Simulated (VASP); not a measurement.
# YAu (Pm-3m) in VASP: a series of runs, part 3 of 3

VASP 6.6.1. The steps go on from the part before.

## Step 4: Single point, PBEsol

This run uses another cell than the first one, of 19.29 Å³/atom.

Contents of INCAR:

```
ALGO = Normal ; EDIFF = 1E-6
ENCUT = 520 ; GGA = PS
ISIF = 2 ; ISMEAR = 1
LASPH = True ; LCHARG = True
LELF = True ; LREAL = False
LVHAR = True ; LWAVE = False
NBANDS = 18 ; NELM = 100
PREC = Accurate ; SIGMA = 0.1
```

Contents of KPOINTS:

```
k-points
0
Gamma
  7 7 7
```

Contents of POSCAR:

```
YAu
1.0
    3.3790043640      0.0000000000      0.0000000000
    0.0000000000      3.3790043640      0.0000000000
    0.0000000000      0.0000000000      3.3790043640
Y Au
1 1
Direct
    0.5000000000      0.5000000000      0.5000000000
    0.0000000000      0.0000000000      0.0000000000
```

Potentials or basis: VASP PAW PBE potentials, release 64 (Y_sv, Au).

Run with:

```console
$ cat potpaw_PBE.64/Y_sv/POTCAR potpaw_PBE.64/Au/POTCAR > POTCAR
$ mpirun -np 1 vasp_std > vasp.out
```

OUTCAR:

```text
EDIFF = 1E-6
   ENCUT = 520
   GGA = PS
   ISIF = 2
   ISMEAR = 1
   LASPH = True
   LREAL = False
   NELM = 100
   PREC = Accurate

 ion  position               nearest neighbor table
   1  0.500  0.500  0.500-   2 2.93   2 2.93   2 2.93   2 2.93   2 2.93   2 2.93   2 2.93   2 2.93

   2  0.000  0.000  0.000-   1 2.93   1 2.93   1 2.93   1 2.93   1 2.93   1 2.93   1 2.93   1 2.93

  LATTYP: Found a simple cubic cell.
 ALAT       =     3.3790043640

  Lattice vectors:

 A1 = (   3.3790043640,   0.0000000000,   0.0000000000)
 A2 = (   0.0000000000,   3.3790043640,   0.0000000000)
 A3 = (   0.0000000000,   0.0000000000,   3.3790043640)

Analysis of symmetry for initial positions (statically):
=====================================================================
 Subroutine PRICEL returns:
 Original cell was already a primitive cell.

 Routine SETGRP: Setting up the symmetry group for a
 simple cubic supercell.

 Subroutine GETGRP returns: Found 48 space group operations
 (whereof 48 operations were pure point group operations)
 out of a pool of 48 trial point group operations.

The static configuration has the point symmetry O_h .

Analysis of symmetry for dynamics (positions and initial velocities):
=====================================================================
 Subroutine PRICEL returns:
 Original cell was already a primitive cell.

 Routine SETGRP: Setting up the symmetry group for a
 simple cubic supercell.

 Subroutine GETGRP returns: Found 48 space group operations
 (whereof 48 operations were pure point group operations)
 out of a pool of 48 trial point group operations.

The dynamic configuration has the point symmetry O_h .

 Subroutine INISYM returns: Found 48 space group operations
 (whereof 48 operations are pure point group operations),
 and found     1 'primitive' translations

----------------------------------------------------------------------------------------

                                     Primitive cell

  volume of cell :      38.5804

  direct lattice vectors                    reciprocal lattice vectors
     3.379004364  0.000000000  0.000000000     0.295945164  0.000000000  0.000000000
     0.000000000  3.379004364  0.000000000     0.000000000  0.295945164  0.000000000
     0.000000000  0.000000000  3.379004364     0.000000000  0.000000000  0.295945164

  length of vectors
     3.379004364  3.379004364  3.379004364     0.295945164  0.295945164  0.295945164

  position of ions in fractional coordinates (direct lattice)
     0.500000000  0.500000000  0.500000000
     0.000000000  0.000000000  0.000000000

  ion indices of the primitive-cell ions
   primitive index   ion index
                 1           1
                 2           2

----------------------------------------------------------------------------------------

 KPOINTS: k-points

Automatic generation of k-mesh.
 Grid dimensions read from file:
 generate k-points for:    7    7    7

 Generating k-lattice:

  Cartesian coordinates                     Fractional coordinates (reciprocal lattice)
     0.042277881  0.000000000  0.000000000     0.142857143  0.000000000  0.000000000
     0.000000000  0.042277881  0.000000000     0.000000000  0.142857143  0.000000000
     0.000000000  0.000000000  0.042277881     0.000000000  0.000000000  0.142857143

  Length of vectors
     0.042277881  0.042277881  0.042277881

  Shift w.r.t. Gamma in fractional coordinates (k-lattice)
     0.000000000  0.000000000  0.000000000

 Subroutine IBZKPT returns following result:
 ===========================================

 Found     20 irreducible k-points:

 Following reciprocal coordinates:
            Coordinates               Weight
  0.000000  0.000000  0.000000      1.000000
  0.142857  0.000000  0.000000      6.000000
  0.285714  0.000000  0.000000      6.000000
  0.428571  0.000000  0.000000      6.000000
  0.142857  0.142857  0.000000     12.000000
  0.285714  0.142857  0.000000     24.000000
[... 12 lines left out ...]
  0.428571  0.428571  0.285714     24.000000
  0.428571  0.428571  0.428571      8.000000
   k-points           NKPTS =     20   k-points in BZ     NKDIM =     20   number of bands    NBANDS=     18
   number of dos      NEDOS =    301   number of ions     NIONS =      2
   total plane-waves  NPLWV =  21952
   dimension x,y,z NGX =    28 NGY =   28 NGZ =   28
   dimension x,y,z NGXF=    56 NGYF=   56 NGZF=   56
   ions per type =               1   1
   NGX,Y,Z   is equivalent  to a cutoff of  13.78, 13.78, 13.78 a.u.
   NGXF,Y,Z  is equivalent  to a cutoff of  27.55, 27.55, 27.55 a.u.
 SYSTEM =  unknown system
   PREC   = accura    normal or accurate (medium, high low for compatibility)
   ISTART =      0    job   : 0-new  1-cont  2-samecut
   ICHARG =      2    charge: 1-file 2-atom 10-const
   ISPIN  =      1    spin polarized calculation?
   LNONCOLLINEAR =      F non collinear calculations
   LSORBIT =      F    spin-orbit coupling
   LASPH  =      T    aspherical Exc in radial PAW
   ENCUT  =  520.0 eV  38.22 Ry    6.18 a.u.   6.28  6.28  6.28*2*pi/ulx,y,z
   NELM   =    100;   NELMIN=  2; NELMDL= -5     # of ELM steps
   EDIFF  = 0.1E-05   stopping-criterion for ELM
   LREAL  =      F    real-space projection
   EDIFFG = 0.1E-04   stopping-criterion for IOM
   NSW    =      0    number of steps for IOM
   IBRION =     -1    ionic relax: 0-MD 1-quasi-New 2-CG
   NFREE  =      0    steps in history (QN), initial steepest desc. (CG)
   ISIF   =      2    stress and relaxation
   ISYM   =      2    0-nonsym 1-usesym 2-fastsym
   POTIM  = 0.5000    time-step for ionic-motion
   TEBEG  =    0.0;   TEEND  =   0.0 temperature during run
   PSTRESS=    0.0 pullay stress
   NELECT =      22.0000    total number of electrons
   NUPDOWN=      -1.0000    fix difference up-down
   EMIN   =  10.00;   EMAX   =-10.00  energy-range for DOS
   EFERMI =   0.00;   METHOD = LEGACY
   ISMEAR =     1;   SIGMA  =   0.10  broadening in eV -4-tet -1-fermi 0-gaus
   EFERMI_NEDOS =   21; number of points for ismear=-14 and -15
   IALGO  =     38    algorithm
   IMIX   =      4    mixing-type and parameters
     AMIX     =   0.40;   BMIX     =  1.00
     AMIX_MAG =   1.60;   BMIX_MAG =  1.00
  volume/ion in A,a.u.               =      19.29       130.18
  Fermi-wavevector in a.u.,A,eV,Ry     =   1.357564  2.565424 25.075265  1.842980
  Thomas-Fermi vector in A             =   2.484472
   LORBIT       =      0    0 simple, 1 ext, 2 COOP (PROOUT), +10 PAW based schemes
   GGA     = PS    functional components
   LHFCALC =     F    Hartree Fock is set to
   AEXX    =    0.0000 exact exchange contribution
   IVDW    =     0    specifies the selected vdW correction
   LEPSILON=     F    determine dielectric tensor
   LRPA    =     F    only Hartree local field effects (RPA)
 non-spin polarized calculation
 Methfessel and Paxton  Order N= 1 SIGMA  =   0.10
  energy-cutoff  :      520.00
  volume of cell :       38.58
 maximum number of plane-waves:      1050
 NGX is ok and might be reduce to    28
   NGX = 13   NGY = 13   NGZ = 13

 number of electron      22.0000003 magnetization

 Free energy of the ion-electron system (eV)
  ---------------------------------------------------
  ext. energy  EPLUGINS =         0.00000000
  ---------------------------------------------------
  free energy    TOTEN  =       -12.12179993 eV

  energy without entropy =      -12.12315309  energy(sigma->0) =      -12.12225098

 E-fermi :   7.8505     XC(G=0): -12.0149

 val. band max:        7.8237657958   @ k =   0.4286   0.4286   0.0000
 cond. band min:       7.9089945584   @ k =   0.2857   0.2857   0.1429
 fundamental gap:      0.0852287626
 Fermi energy:         7.8505324689

 k-point     1 :       0.0000    0.0000    0.0000
  band No.  band energies     occupation
      1     -34.7488      2.00000
      2     -14.5964      2.00000
      3     -14.5964      2.00000
      4     -14.5964      2.00000
      5      -0.6371      2.00000
      6       1.1350      2.00000
[... 10 lines left out ...]
     17      14.2271      0.00000
     18      14.2271      0.00000
[... 379 lines left out ...]
 k-point    20 :       0.4286    0.4286    0.4286
  band No.  band energies     occupation
      1     -34.6085      2.00000
      2     -15.0437      2.00000
      3     -15.0437      2.00000
      4     -15.0408      2.00000
      5       2.0729      2.00000
      6       2.2326      2.00000
[... 10 lines left out ...]
     17      16.8863      0.00000
     18      16.8863      0.00000

------------------------ aborting loop because EDIFF is reached ----------------------------------------

  FORCE on cell =-STRESS in cart. coord.  units (eV):
  Direction    XX          YY          ZZ          XY          YZ          ZX
  --------------------------------------------------------------------------------------
  -------------------------------------------------------------------------------------
  Total        4.7542187      4.7542187      4.7542187      0.0000000      0.0000000     -0.0000000
  in kB      197.4347002    197.4347002    197.4347002      0.0000000      0.0000000     -0.0000000
  external PRESSURE =     197.4347002 kB  Pullay stress =       0.0000000 kB

 VOLUME and BASIS-vectors are now :
 -----------------------------------------------------------------------------
  energy-cutoff  :      520.00
  volume of cell :       38.58
      direct lattice vectors                 reciprocal lattice vectors
     3.379004364  0.000000000  0.000000000     0.295945164  0.000000000  0.000000000
     0.000000000  3.379004364  0.000000000     0.000000000  0.295945164  0.000000000
     0.000000000  0.000000000  3.379004364     0.000000000  0.000000000  0.295945164

 POSITION                                       TOTAL-FORCE (eV/Angst)
 -----------------------------------------------------------------------------------
      1.68950      1.68950      1.68950         0.000000      0.000000      0.000000
      0.00000      0.00000      0.00000         0.000000      0.000000      0.000000
 -----------------------------------------------------------------------------------
    total drift:                               -0.000000      0.000000      0.000000

  FREE ENERGIE OF THE ION-ELECTRON SYSTEM (eV)
  ---------------------------------------------------
  free  energy   TOTEN  =       -12.1217999292 eV

  energy  without entropy=      -12.1231530919  energy(sigma->0) =      -12.12225098
```

It took 26 s on 1 thread of Intel Xeon Platinum 8488C (Sapphire Rapids), shared host; peak memory 0.17 GiB.

Results:

```
Free energy            : -12.1218 eV
Pressure               : 19.7 GPa
Band gap on the k mesh : zero (bands 11 and 12 overlap by 2.86 eV)
```

Levels at points of the mesh, in eV from the Fermi level:
```csv
k point,band 9,band 10,band 11,band 12,band 13,band 14
"(0.00, 0.00, 0.00)",-5.03,-5.03,0.94,0.94,5.22,5.22
```

Caveat: the cell stands under pressure; the PAW data sets were made with another functional, which shifts forces and pressure a little; spin-orbit coupling is left out, which moves the levels of the heavy elements.

## Step 5: The runs side by side

| cell | gap on the mesh (eV) | pressure (GPa) |
| --- | --- | --- |
| a = 3.266 Å, 2 atoms | none | 39.5 |
| a = 3.318 Å, 2 atoms | none | 29.5 |
| a = 3.379 Å, 2 atoms | none | 19.7 |

Alike in all rows: task single point; level PBEsol; potentials or basis VASP PAW PBE potentials, release 64 (Y_sv, Au); no spin polarisation; k mesh 7 × 7 × 7; cutoff (eV) 520; smearing methfessel-paxton 0.1 eV.

Caveats: the cell stands under pressure; the PAW data sets were made with another functional, which shifts forces and pressure a little; spin-orbit coupling is left out, which moves the levels of the heavy elements.

Absolute energies hang on the potentials; compare differences alone.
